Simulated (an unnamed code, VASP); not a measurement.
# Cross-check of CoSi2 between VASP and the unnamed code, part 2 of 2

One calculation is typed for both programs; each brings its own data sets. How far apart do they land? The cell is taken from a series of runs on this material, whose earlier steps may have relaxed, scaled, displaced or heated it; both programs get it as it stands.

VASP 6.6.1 and the unnamed code.

So far: The starting structure; VASP: zone-centre phonons, PBEsol.

**3. The unnamed code: zone-centre phonons, PBEsol**

Level of this step: the unnamed code beside VASP: Kohn-Sham DFT, plane waves, PBEsol (unnamed code).

The unnamed code runs on its PAW soft_1 files.

The same cell, functional, mesh and smearing now go to the unnamed code, which takes its cutoff from its data sets.

Input file input.yaml:

```yaml
crystal:
  lattice:
    - [0.0421760151, 2.6937872585, 2.6162019315]
    - [2.6937872585, 0.0421760151, 2.6162019315]
    - [2.7359632736, 2.7359632736, 0.0]
  atoms:
    - { symbol: Si, position: [0.2460950206, 0.2460950206, 0.2539049794] }
    - { symbol: Si, position: [0.7539049794, 0.7539049794, 0.7460950206] }
    - { symbol: Co, position: [0.0, 0.0, 0.0] }
kpoints:
  mp_grid: { grid: [16, 16, 16] }
hamiltonian:
  xc: pbesol
  pseudopotentials: { kind: paw, paw: { folder: soft_1 }, xc_functional: pbe }
scf:
  occupations: { method: methfessel_paxton, width: 0.2 }
output:
  eigenvalues: true
phonons:
  method: dfpt
```

Launch:

```
$ dft run input.yaml --threads 4 --pin off --max-ram 10240MiB --backend cpu --events-out ev --progress --plain --runs-dir out
```

Numbers of over 12 decimals in the logs are rounded to 6 here.

Log:

```text
zone centre: on kpoints.mp_grid the ground state, and the responses unless they are solved on pairs of k-points, stand on 1098 of the mesh's 4096 k-points, reduced under 2 symmetry operations, with k and −k counted as one. Each operation leaves every solved displacement unchanged or reverses it
Engine: dft, x86_64-unknown-linux-gnu
Pseudopotentials: kind: paw
Pseudopotential: Si, paw, valence charge 4, recommended cutoff 420 eV (normal), soft_1/Si.paw
Pseudopotential: Co, paw, valence charge 17, recommended cutoff 420 eV (normal), soft_1/Co.paw
Functional definition: PBEsol
  exchange = pbesol_x
  correlation = pbesol_c
Crystal: 3 atoms, lattice volume = 37.960 Å³
Basis set: ecut = 420 eV, 737 PW (Γ), exchange–correlation on 54×54×54 points (8 copies of the dense FFT grid, shifted against one another)
Bands: 17, of which v1, the nominal top of the filled ones, is band 13 counted from 1 (12 counted from 0)
Symmetry: 8 space group operations
k-points: 1098 of 4096 (irreducible under 2 space group operations, time reversal used)
Non-local potential: Si, projectors of the file, l = 0: 2, l = 1: 2, l = 2: 1
Non-local potential: Co, projectors of the file, l = 0: 3, l = 1: 2, l = 2: 3, l = 3: 1
PAW form: soft (Blöchl's): semilocal exchange-correlation on the pseudo side does not see the compensation charge
PAW frozen core: Si, regenerated for the run's functional, and the local potential with it (the file was generated under x = pbe(κ = 0.804, μ = 0.219515), c = pbe(β = 0.066725))
PAW frozen core: Co, regenerated for the run's functional, and the local potential with it (the file was generated under x = pbe(κ = 0.804, μ = 0.219515), c = pbe(β = 0.066725))
PAW one-centre angular grid: Si, 110 points (default); XC on 64 Gauss nodes
PAW one-centre angular grid: Co, 590 points (default); XC on 64 Gauss nodes
Initial density: superposition of atomic densities (chi_scale 0.1, normalization cell, long waves kept (reshape's long-wave potential 0.00 eV rms))
Initial wavefunctions: pseudopotential atomic-orbital guess
Functional: x = pbesol(κ = 0.804, μ = 0.123457), c = pbesol(β = 0.046)
SCF iter   1: F=—  HF=-6338.942546 eV  |F-HF|=—  |Δ(HF+E_count)|=         —  Δρ=1.39e-1  dr2=8.21e0  ethr=3.10e-3  ⟨swp⟩=5.1  Hψ=95121  notcnv=0
preconditioner: auto → Kerker (q_TF=auto, 2.545 Å⁻¹)  [metal: Δε(μ)=0.007 eV  Ē_g=8.807 eV  σ=0.200 eV  W_gap=0.03  n_scr=14 (ndim 8)  ℏωp=24.8 eV  f_vac=0.000  D(μ)=0.86/eV (n_scr^D=4)]
SCF iter   2: F=—  HF=-6338.192066 eV  |F-HF|=—  |Δ(HF+E_count)|=   7.50e-1  S|Δr|=    0.00e0  Δρ=5.92e-2  dr2=2.07e0  ethr=3.10e-3  ⟨swp⟩=2.6  Hψ=38306  notcnv=0  defer=191
SCF iter   3: F=—  HF=-6337.728234 eV  |F-HF|=—  |Δ(HF+E_count)|=   4.64e-1  S|Δr|=    0.00e0  Δρ=2.08e-2  dr2=2.31e-1  ethr=3.10e-3  ⟨swp⟩=2.1  Hψ=32454  notcnv=0  defer=191
SCF iter   4: F=—  HF=-6337.700421 eV  |F-HF|=—  |Δ(HF+E_count)|=   2.78e-2  S|Δr|=    0.00e0  Δρ=9.63e-3  dr2=2.56e-2  ethr=9.23e-4  ⟨swp⟩=1.1  Hψ=27506  notcnv=0  defer=176
SCF iter   5: F=—  HF=-6337.699497 eV  |F-HF|=—  |Δ(HF+E_count)|=   9.24e-4  S|Δr|=    0.00e0  Δρ=3.38e-3  dr2=5.56e-3  ethr=1.02e-4  ⟨swp⟩=1.1  Hψ=19139  notcnv=0  defer=163
SCF iter   6: F=—  HF=-6337.698752 eV  |F-HF|=—  |Δ(HF+E_count)|=   7.45e-4  S|Δr|=    0.00e0  Δρ=8.23e-4  dr2=4.41e-4  ethr=2.22e-5  ⟨swp⟩=1.0  Hψ=18655  notcnv=0  defer=163
SCF iter   7: F=—  HF=-6337.698747 eV  |F-HF|=—  |Δ(HF+E_count)|=   4.93e-6  S|Δr|=    0.00e0  Δρ=1.47e-4  dr2=1.33e-5  ethr=1.76e-6  ⟨swp⟩=2.2  Hψ=27603  notcnv=0  defer=163
SCF iter   8: F=—  HF=-6337.698749 eV  |F-HF|=—  |Δ(HF+E_count)|=   1.84e-6  S|Δr|=    0.00e0  Δρ=1.93e-5  dr2=1.79e-7  ethr=5.32e-8  ⟨swp⟩=2.1  Hψ=23469  notcnv=0  defer=163
SCF iter   9: F=—  HF=-6337.698748 eV  |F-HF|=—  |Δ(HF+E_count)|=   1.00e-6  S|Δr|=    0.00e0  Δρ=5.34e-6  dr2=9.17e-9  ethr=7.18e-10  ⟨swp⟩=2.0  Hψ=27476  notcnv=0  defer=163
SCF iter  10: F=—  HF=-6337.698748 eV  |F-HF|=—  |Δ(HF+E_count)|=  8.09e-11  S|Δr|=    0.00e0  Δρ=5.88e-7  dr2=1.34e-10  ethr=3.67e-11  ⟨swp⟩=2.3  Hψ=28569  notcnv=0  defer=163
SCF iter  11: F=-6337.698748 eV  HF=-6337.698748 eV  |F-HF|=1.82e-12  |Δ(HF+E_count)|=  2.55e-11  S|Δr|=    0.00e0  Δρ=1.08e-7  dr2=4.01e-12  ethr=1.00e-12  ⟨swp⟩=6.7  Hψ=86285  notcnv=0
SCF 1 converged in 11 iterations: F = -6337.698748 eV  dr2 = 4.01e-12
  greatest PAW one-centre occupation: 1.000 electrons in one spin orbital (limit 2), on the Co atom at site 2 (counted from 0), in its partial waves of l = 1
DFPT response loops at Γ: preconditioner auto → Kerker (q_TF=auto, 2.545 Å⁻¹) (partly filled bands, converged f_vac=0.000); β = 1.00, the filter's whole step (`scf.mixing.beta` (0.50) is not read by the response loops under this deck's `scf.mixing.preconditioner`; to damp them name `kerker` or `kerker_dos`, under which they read `scf.mixing.beta`, and type it under 1.00, their step now; both keys bind the ground state too); Broyden in place of MSR1
SCF converged after 11 iterations
Stability not checked: this state was not tested for a lower state beside it, because cold or Methfessel-Paxton smearing, or corrected tetrahedra, fill the levels in a way that the test cannot read (fill_not_monotonic; see scf.lower_state_search)
Free energy (F): -6337.698748 eV
Harris-Foulkes:  -6337.698748 eV  (|F-HF|=1.82e-12)
Internal energy: -6337.699700 eV  (E = F + TS)
E sigma→0 (E₀):  -6337.698986 eV
Entropy (-TS):   0.000952 eV (0.317 meV/atom)
Fermi energy:    12.942832 eV
--- Per-component energies (eV) ---
  E_band       = -281.555624
  E_kinetic    = 384.978557
  E_local      = -3897.060987  (includes V_loc(G=0)·N_el)
  E_nonlocal   = 480.928759
  E_hartree    = 1765.982469
  E_xc         = -208.418564
  E_vxc        = -220.670400  (∫ρ·V_xc dr)
  E_paw        = -2536.507120  (= ΣΔE_a)
  E_vpaw       = -561.696637  (= ΣTr[D̂ρ^β])
  E_aug_tail   = 0.000036  (compensation charges beyond the density's cutoff)
  E_ewald      = -2327.854391
  E_core_change = 0.251541  (= ΣΔE_core)
  E_smearing   = 0.000952  (= −TS)
  E_closure    = -0.000000  (closes the sum)
  Σ components = -6337.698748   (vs F -6337.698748, Δ=0.00e0)
--- Band table (eV; the first three rows and the last of 1098) ---
  k-point 0: bands = [... 9 lower, 11.0829, 13.8133, 15.9763, 16.1582, 16.4464, 16.5838, 16.6387, 16.7278]
  k-point 1: bands = [... 9 lower, 11.0638, 13.8342, 15.1051, 15.8788, 16.0544, 16.8992, 17.2650, 17.4710]
  k-point 2: bands = [... 9 lower, 11.0142, 13.4971, 14.6610, 15.3620, 15.4715, 17.4325, 17.4529, 18.1310]
  k-point 1097: bands = [... 9 lower, 10.9378, 11.0320, 11.0619, 11.5900, 14.4312, 15.8016, 21.6138, 22.5500]
--- Phonons (Γ-DFPT): 4 representative perturbations + reference, on 1098 of 4096 k-points (Σ response iterations 14) ---
  k mesh reduced under 2 symmetry operations, with k and −k counted as one. Each operation leaves every solved displacement unchanged or reverses it
  ASR residual: 5.514e-5 → 0.000e0 eV/Å²; symmetrization residual: 7.804e-7 eV/Å²
  ASR residual per site (eV/Å²): 1.87e-5 1.87e-5 5.51e-5
  Γ frequencies (cm⁻¹): 0.00 0.00 0.00 313.48 320.86 330.55 335.96 345.75 360.03
  non-analytic LO–TO correction: not included (Born effective charges unavailable; polar crystals: no LO–TO splitting at Γ)
```

Run time: 3.3 min. Hardware: 4 threads of Intel Xeon at 2.50GHz (Skylake/Cascade Lake), shared host; peak memory 2.2 GiB.

The column dr2 measures how far the density is from self-consistency, as an energy; F and HF (Harris–Foulkes) agree once it is small.

**4. Comparison**

Known differences besides the potentials themselves: the data sets hold 25 valence electrons in the unnamed code (on its PAW soft_1 files) and 17 in VASP; the cutoff is 420 eV in the unnamed code and 600 eV in VASP; the unnamed code makes its cores anew for this functional, VASP keeps those of its PBE data sets. Total energies have different zeros and are not compared.

Both answers:

| quantity | unnamed code | VASP | difference |
| --- | --- | --- | --- |
| optical mode 1 (cm⁻¹) | 313.5 | 314.0 | -0.17 % |
| optical mode 2 (cm⁻¹) | 320.9 | 323.1 | -0.70 % |
| optical mode 3 (cm⁻¹) | 330.6 | 331.3 | -0.21 % |
| optical mode 4 (cm⁻¹) | 336.0 | 337.8 | -0.56 % |
| optical mode 5 (cm⁻¹) | 345.8 | 347.9 | -0.63 % |
| optical mode 6 (cm⁻¹) | 360.0 | 360.8 | -0.20 % |

Modes are paired by rising frequency, not by their patterns, so a pair may set unlike modes beside each other; they are those without the splitting of longitudinal modes.

**5. Results**

```yaml
r_m_s_difference_of_the_optical_zone_centre_modes_each_program_s_sorted_by_frequency_zone_centre_phonons_pbesol: 1.6 cm⁻¹
difference_in_optical_mode_2_zone_centre_phonons_pbesol: -0.7 %
```

**Reading.** The r.m.s. difference of the optical zone-centre modes, each program's sorted by frequency is 1.6 cm⁻¹ (zone-centre phonons, PBEsol). The data sets hold unlike numbers of valence electrons (25 in the unnamed code and 17 in VASP), so part of the differences may come from the potentials. Among the rows given in per cent, the largest difference of the zone-centre phonons, PBEsol pair is in optical mode 2, -0.7 %. Such differences can come from data sets, numerical settings and the points named under the comparisons, not from the functional's error against experiment.

[Lines on the potential files, build, host, timing and source positions are cut from VASP's logs without a mark.]

[Logs are printed without paths, hosts, clocks, repeated set-up lines and the standing remarks that a program may print on its own settings, such as how far it seeks lower states.]

[Hosts, paths, dates, database ids (printed as entryN), source tags and the programs' standing remarks are cut or masked in the printed files.]

[VASP runs that did not converge can be left out without a line of their own.]
